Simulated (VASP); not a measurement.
In2Au, 3 atoms in the cell. The structure is cubic, space group Fm-3m (No. 225). The conventional cell has a = 6.502 Å, b = 6.502 Å, c = 6.502 Å, α = 90.00°, β = 90.00°, γ = 90.00°. Au (site symmetry m-3m) has 8 In at 2.82 Å as nearest neighbours. In (site symmetry -43m) has 4 Au at 2.82 Å as nearest neighbours. 

| Item | Value |
| --- | --- |
| Program | VASP 6.6.1 |
| Task | relaxation of cell and atoms |
| Functional | PBE |
| Dispersion | TS |
| Potentials or basis | VASP PAW PBE potentials, release 64 (Au, In_d) |
| Cutoff | 600 eV |
| k mesh | 7 × 7 × 7 |
| Occupations | fermi-dirac, width 0.05 eV |
| Spin | no spin polarisation |
| Further INCAR settings | ALGO = Normal; EDIFF = 1e-06; IBRION = 2; EDIFFG = -0.01; NSW = 40; ISIF = 3 |

Potentials or basis: VASP PAW PBE potentials, release 64 (Au, In_d).

The run is started by

```console
$ cat potpaw_PBE.64/Au/POTCAR potpaw_PBE.64/In_d/POTCAR > POTCAR
$ mpirun -np 1 vasp_std > vasp.out
```

Hardware: 1 thread of Intel(R) Xeon(R) Platinum 8488C (Sapphire Rapids), on a shared host.

Task: Estimate the wall time of this run.

Result: It took 2.3 min on 1 thread of Intel(R) Xeon(R) Platinum 8488C (Sapphire Rapids), on a shared host, peak memory 0.26 GiB. Counts: scf iterations 39, k points 20, ion steps 4.
